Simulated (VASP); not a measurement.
# SbAs (R3m) in VASP: further runs

Aim: see how the results for SbAs move with the level of theory and the settings. Levels: BLYP, PBEsol, LDA. Tasks: single point.

Program: VASP 6.6.1. These are calculated values, not measurements. Logs are shortened: lines on timing, memory, paths and dates and some standing lists are left out, and cuts for length are marked.

## (1) The cell of the first run

The structure is trigonal, space group R3m (No. 160). The conventional cell has a = 4.065 Å, b = 4.065 Å, c = 11.150 Å, α = 90.00°, β = 90.00°, γ = 120.00°. Sb (site symmetry 3m) has 6 As at 2.73 to 3.30 Å within 3.6 Å. Within 3.6 Å of As (site symmetry 3m) lie 6 Sb at 2.73 to 3.30 Å.

## (2) Single point, BLYP

INCAR

```
  PREC = Accurate
  ENCUT = 500
  EDIFF = 1E-6
  ISMEAR = 0
  SIGMA = 0.01
  LREAL = F
  LASPH = T
  NELM = 120
  ALGO = Normal
  ISIF = 2
  LWAVE = F
  LCHARG = F
  GGA = B5
  ALDAX = 1.0
  AGGAX = 1.0
  AGGAC = 1.0
  ALDAC = 0.0
  NBANDS = 12
  GGA_COMPAT = F
```

KPOINTS

```
regular mesh
0
Gamma
  4 4 4
```

POSCAR

```
SbAs
1.0
    2.0327141200      1.1735880500      3.7165943000
   -2.0327141200      1.1735880500      3.7165943000
    0.0000000000     -2.3471760900      3.7165943000
Sb As
1 1
Direct
    0.2290984100      0.2290984100      0.2290984100
    0.7708995900      0.7708995900      0.7708995900
```

Potentials or basis: VASP PAW PBE potentials, release 64 (Sb, As).

Launch:

```sh
$ cat potpaw_PBE.64/Sb/POTCAR potpaw_PBE.64/As/POTCAR > POTCAR
$ mpirun -np 1 vasp_std > vasp.out
```

OUTCAR:

```text
PREC = Accurate
   ENCUT = 500
   EDIFF = 1E-6
   ISMEAR = 0
   LREAL = F
   LASPH = T
   NELM = 120
   ISIF = 2
   GGA = B5

 ion  position               nearest neighbor table
   1  0.229  0.229  0.229-   2 2.73   2 2.73   2 2.73   2 3.30   2 3.30   2 3.30
   2  0.771  0.771  0.771-   1 2.73   1 2.73   1 2.73   1 3.30   1 3.30   1 3.30

  LATTYP: Found a trigonal (rhomboedric) cell.
 ALAT       =     4.3957148219
 COS(alpha) =     0.5723154256

  Lattice vectors:

 A1 = (   2.0327141200,   1.1735880500,   3.7165943000)
 A2 = (  -2.0327141200,   1.1735880500,   3.7165943000)
 A3 = (   0.0000000000,  -2.3471760900,   3.7165943000)

Analysis of symmetry for initial positions (statically):
=====================================================================
 Subroutine PRICEL returns:
 Original cell was already a primitive cell.

 Routine SETGRP: Setting up the symmetry group for a
 trigonal (rhombohedral) supercell.

 Subroutine GETGRP returns: Found  6 space group operations
 (whereof  6 operations were pure point group operations)
 out of a pool of 12 trial point group operations.

The static configuration has the point symmetry C_3v.

Analysis of symmetry for dynamics (positions and initial velocities):
=====================================================================
 Subroutine PRICEL returns:
 Original cell was already a primitive cell.

 Routine SETGRP: Setting up the symmetry group for a
 trigonal (rhombohedral) supercell.

 Subroutine GETGRP returns: Found  6 space group operations
 (whereof  6 operations were pure point group operations)
 out of a pool of 12 trial point group operations.

The dynamic configuration has the point symmetry C_3v.

 Subroutine INISYM returns: Found  6 space group operations
 (whereof  6 operations are pure point group operations),
 and found     1 'primitive' translations

----------------------------------------------------------------------------------------

                                     Primitive cell

  volume of cell :      53.1972

  direct lattice vectors                    reciprocal lattice vectors
     2.032714120  1.173588050  3.716594300     0.245976547  0.142014625  0.089687845
    -2.032714120  1.173588050  3.716594300    -0.245976547  0.142014625  0.089687845
     0.000000000 -2.347176090  3.716594300     0.000000000 -0.284029251  0.089687845

  length of vectors
     4.395714822  4.395714822  4.395714821     0.297853194  0.297853194  0.297853193

  position of ions in fractional coordinates (direct lattice)
[... 77 lines left out ...]
   PSTRESS=    0.0 pullay stress
   NELECT =      10.0000    total number of electrons
   NUPDOWN=      -1.0000    fix difference up-down
   EMIN   =  10.00;   EMAX   =-10.00  energy-range for DOS
   EFERMI =   0.00;   METHOD = LEGACY
   ISMEAR =     0;   SIGMA  =   0.01  broadening in eV -4-tet -1-fermi 0-gaus
   EFERMI_NEDOS =   21; number of points for ismear=-14 and -15
   IALGO  =     38    algorithm
   IMIX   =      4    mixing-type and parameters
     AMIX     =   0.40;   BMIX     =  1.00
     AMIX_MAG =   1.60;   BMIX_MAG =  1.00
  volume/ion in A,a.u.               =      26.60       179.50
  Fermi-wavevector in a.u.,A,eV,Ry     =   0.937804  1.772192 11.966000  0.879476
  Thomas-Fermi vector in A             =   2.064952
   LORBIT       =      0    0 simple, 1 ext, 2 COOP (PROOUT), +10 PAW based schemes
   GGA     = B5    functional components
   LHFCALC =     F    Hartree Fock is set to
   AEXX    =    0.0000 exact exchange contribution
   IVDW    =     0    specifies the selected vdW correction
   LEPSILON=     F    determine dielectric tensor
   LRPA    =     F    only Hartree local field effects (RPA)
 non-spin polarized calculation
 Gauss-broadening in eV      SIGMA  =   0.01
  energy-cutoff  :      500.00
  volume of cell :       53.20
 maximum number of plane-waves:      1394
   NGX = 15   NGY = 15   NGZ = 15

 number of electron      10.0000000 magnetization

 Free energy of the ion-electron system (eV)
  ---------------------------------------------------
  ext. energy  EPLUGINS =         0.00000000
  ---------------------------------------------------
  free energy    TOTEN  =        -7.42702572 eV

  energy without entropy =       -7.42702572  energy(sigma->0) =       -7.42702572

 E-fermi :   6.3033     XC(G=0):  -8.9384

 val. band max:        6.2388092017   @ k =   0.5000   0.0000   0.0000
 cond. band min:       6.3945500536   @ k =   0.5000   0.0000   0.0000
 fundamental gap:      0.1557408519
 Fermi energy:         6.3033481333

 k-point     1 :       0.0000    0.0000    0.0000
  band No.  band energies     occupation
      1      -6.9711      2.00000
      2       0.9488      2.00000
      3       4.3429      2.00000
      4       4.7846      2.00000
      5       4.7846      2.00000
      6       8.5459      0.00000
      7       9.4352      0.00000
      8       9.4352      0.00000
      9      12.8497      0.00000
     10      12.8497      0.00000
     11      13.0351      0.00000
     12      14.5444      0.00000
[... 166 lines left out ...]
 k-point    13 :       0.5000    0.5000    0.5000
  band No.  band energies     occupation
      1      -5.7794      2.00000
      2      -2.6033      2.00000
      3       5.1344      2.00000
      4       5.1344      2.00000
      5       6.0776      2.00000
      6       7.3077      0.00000
      7       7.3077      0.00000
      8       8.0843      0.00000
      9      14.0793      0.00000
     10      16.1126      0.00000
     11      16.1126      0.00000
     12      16.9663      0.00000

------------------------ aborting loop because EDIFF is reached ----------------------------------------

  FORCE on cell =-STRESS in cart. coord.  units (eV):
  Direction    XX          YY          ZZ          XY          YZ          ZX
  --------------------------------------------------------------------------------------
  -------------------------------------------------------------------------------------
  Total        2.1517796      2.1517796      1.2199464     -0.0000000      0.0000000      0.0000000
  in kB       64.8067102     64.8067104     36.7420115     -0.0000000      0.0000000      0.0000000
  external PRESSURE =      55.4518107 kB  Pullay stress =       0.0000000 kB

 VOLUME and BASIS-vectors are now :
 -----------------------------------------------------------------------------
  energy-cutoff  :      500.00
  volume of cell :       53.20
      direct lattice vectors                 reciprocal lattice vectors
     2.032714120  1.173588050  3.716594300     0.245976547  0.142014625  0.089687845
    -2.032714120  1.173588050  3.716594300    -0.245976547  0.142014625  0.089687845
     0.000000000 -2.347176090  3.716594300     0.000000000 -0.284029251  0.089687845

 POSITION                                       TOTAL-FORCE (eV/Angst)
 -----------------------------------------------------------------------------------
      0.00000      0.00000      2.55440         0.000000     -0.000000     -0.014909
      0.00000      0.00000      8.59536         0.000000      0.000000      0.014909
 -----------------------------------------------------------------------------------
    total drift:                                0.000000      0.000000      0.000231

  FREE ENERGIE OF THE ION-ELECTRON SYSTEM (eV)
  ---------------------------------------------------
  free  energy   TOTEN  =        -7.4270257177 eV

  energy  without entropy=       -7.4270257177  energy(sigma->0) =       -7.42702572
```

OSZICAR:

```text
N       E                     dE             d eps       ncg     rms          rms(c)
DAV:   1     0.339373622971E+02    0.33937E+02   -0.37370E+03   312   0.656E+02
DAV:   2    -0.543947073264E+01   -0.39377E+02   -0.37400E+02   428   0.105E+02
DAV:   3    -0.749739840055E+01   -0.20579E+01   -0.20488E+01   384   0.265E+01
DAV:   4    -0.751389322064E+01   -0.16495E-01   -0.16494E-01   364   0.292E+00
DAV:   5    -0.751407166932E+01   -0.17845E-03   -0.17845E-03   384   0.319E-01    0.306E+00
DAV:   6    -0.742682382342E+01    0.87248E-01   -0.38480E-01   328   0.199E+00    0.186E+00
DAV:   7    -0.742638807446E+01    0.43575E-03   -0.38668E-02   392   0.102E+00    0.775E-01
DAV:   8    -0.742685965850E+01   -0.47158E-03   -0.58562E-03   332   0.411E-01    0.987E-02
DAV:   9    -0.742700939488E+01   -0.14974E-03   -0.89761E-04   396   0.166E-01    0.509E-02
DAV:  10    -0.742702115108E+01   -0.11756E-04   -0.70455E-05   360   0.523E-02    0.149E-02
DAV:  11    -0.742702568339E+01   -0.45323E-05   -0.12258E-05   392   0.205E-02    0.797E-03
DAV:  12    -0.742702571771E+01   -0.34328E-07   -0.93671E-07   272   0.631E-03
   1 F= -.74270257E+01 E0= -.74270257E+01  d E =-.215185E-21
```

Wall time 21 s (1 thread of Intel Xeon Platinum 8375C at 2.90GHz (Ice Lake), shared host); peak memory 0.17 GiB.

What came out:

| Item | Value |
| --- | --- |
| Free energy | -7.4270 eV |
| Pressure | 5.5 GPa |
| Largest force | 0.015 eV/Å |
| Band gap on the k mesh | 0.16 eV |

Forces on the atoms (eV/Å):
```
Sb   0.000  0.000 -0.015
As   0.000  0.000  0.015
```

Caveat: the k points lie up to 0.47 Å⁻¹ apart; semilocal functionals underestimate gaps, and a narrow one can read as zero; the PAW data sets were made with another functional, which shifts forces and pressure a little; spin-orbit coupling is left out, which moves the levels of the heavy elements. A k mesh can miss the band edges.

## (3) Single point, PBEsol

INCAR

```
SYSTEM = SbAs
ALGO = Normal
EDIFF = 1E-6
ENCUT = 500
GGA = PS
GGA_COMPAT = .FALSE.
ISIF = 2
ISMEAR = 0
LASPH = .TRUE.
LCHARG = .FALSE.
LREAL = .FALSE.
LWAVE = .FALSE.
NBANDS = 12
NELM = 120
PREC = Accurate
SIGMA = 0.01
```

KPOINTS

```
k-points
0
G
  4 4 4
  0 0 0
```

POSCAR is that of step 2.

Potentials or basis: VASP PAW PBE potentials, release 64 (Sb, As).

Launch:

```sh
$ cat potpaw_PBE.64/Sb/POTCAR potpaw_PBE.64/As/POTCAR > POTCAR
$ mpirun -np 1 vasp_std > vasp.out
```

Wall time 11 s (1 thread of Intel Xeon Platinum 8375C at 2.90GHz (Ice Lake), shared host); peak memory 0.17 GiB.

It converged, with:

```
Free energy            : -9.7516 eV
Pressure               : -2.0 GPa
Largest force          : 0.089 eV/Å
Band gap on the k mesh : 0.28 eV
```

Forces in eV/Å, atoms in the order of the input:
```
Sb   0.000  0.000 -0.089
As   0.000  0.000  0.089
```

Stress tensor (GPa, compression positive):
```
-0.98  0.00  0.00
 0.00 -0.98  0.00
 0.00  0.00 -3.93
```

Levels at points of the mesh, in eV from the valence-band top:
| k point | band 3 | band 4 | band 5 | band 6 | band 7 | band 8 |
| --- | --- | --- | --- | --- | --- | --- |
| (0.00, 0.00, 0.00) | -1.78 | -1.30 | -1.30 | 2.37 | 3.35 | 3.35 |
| (0.50, 0.00, 0.00) | -1.85 | -1.80 | 0.00 | 0.28 | 0.92 | 1.57 |
| (0.50, 0.50, 0.00) | -4.98 | -3.33 | -3.16 | 2.06 | 5.49 | 6.37 |
| (0.50, 0.50, 0.50) | -0.97 | -0.97 | -0.14 | 1.18 | 1.18 | 1.97 |

Caveat: the k points lie up to 0.47 Å⁻¹ apart; semilocal functionals underestimate gaps, and a narrow one can read as zero; the PAW data sets were made with another functional, which shifts forces and pressure a little; spin-orbit coupling is left out, which moves the levels of the heavy elements.

## (4) Single point, LDA

INCAR

```
SYSTEM = SbAs
PREC = Accurate ; ENCUT = 500
EDIFF = 1E-6 ; ISMEAR = 0
SIGMA = 0.01 ; LREAL = .FALSE.
LASPH = .TRUE. ; NELM = 120
ALGO = Normal ; ISIF = 2
LWAVE = .FALSE. ; LCHARG = .FALSE.
NBANDS = 12 ; GGA_COMPAT = .FALSE.
```

KPOINTS

```
Automatic mesh
0
G
  4 4 4
  0 0 0
```

POSCAR is that of step 3.

Potentials or basis: VASP PAW LDA potentials, release 64 (Sb, As).

Launch:

```sh
$ cat potpaw_LDA.64/Sb/POTCAR potpaw_LDA.64/As/POTCAR > POTCAR
$ mpirun -np 1 vasp_std > vasp.out
```

Run time: 7 s. Hardware: 1 thread of Intel Xeon Platinum 8375C at 2.90GHz (Ice Lake), shared host; peak memory 0.15 GiB.

Results (log left out):

```yaml
Free_energy: -10.2675 eV
Pressure: -3.2 GPa
Largest_force: 0.179 eV/Å
Band_gap_on_the_k_mesh: 0.28 eV
```

Forces on the atoms (eV/Å):
```
Sb   0.000  0.000 -0.179
As   0.000  0.000  0.179
```

Stress tensor (GPa, compression positive):
```
-2.27  0.00  0.00
 0.00 -2.27  0.00
 0.00  0.00 -5.09
```

Levels at points of the mesh, in eV from the valence-band top:
```
           k point  band 3  band 4  band 5  band 6  band 7  band 8
(0.00, 0.00, 0.00)   -1.77   -1.29   -1.29    2.37    3.32    3.32
(0.50, 0.00, 0.00)   -1.83   -1.78    0.00    0.28    0.93    1.57
(0.50, 0.50, 0.00)   -4.96   -3.31   -3.15    2.11    5.43    6.33
(0.50, 0.50, 0.50)   -0.96   -0.96   -0.16    1.17    1.17    1.95
```

Caveat: the k points lie up to 0.47 Å⁻¹ apart; semilocal functionals underestimate gaps, and a narrow one can read as zero; spin-orbit coupling is left out, which moves the levels of the heavy elements. A k mesh can miss the band edges.

## (5) The runs side by side

| level | potentials or basis | gap on the mesh (eV) | pressure (GPa) | largest force (eV/Å) |
| --- | --- | --- | --- | --- |
| BLYP | VASP PAW PBE potentials, release 64 (Sb, As) | 0.16 | 5.5 | 0.01 |
| PBEsol | VASP PAW PBE potentials, release 64 (Sb, As) | 0.28 | -2.0 | 0.09 |
| LDA | VASP PAW LDA potentials, release 64 (Sb, As) | 0.28 | -3.2 | 0.18 |

Alike in all rows: task single point; no spin polarisation; cell as given; k mesh 4 × 4 × 4; cutoff (eV) 500; smearing gaussian 0.01 eV.

Caveats: all runs use coarse meshes; semilocal functionals underestimate gaps, and a narrow one can read as zero; spin-orbit coupling is left out, which moves the levels of the heavy elements; the PAW data sets were made with another functional, which shifts forces and pressure a little (at least some runs).

Total energies depend on the potentials used, so only differences within one code and one set of settings carry meaning.
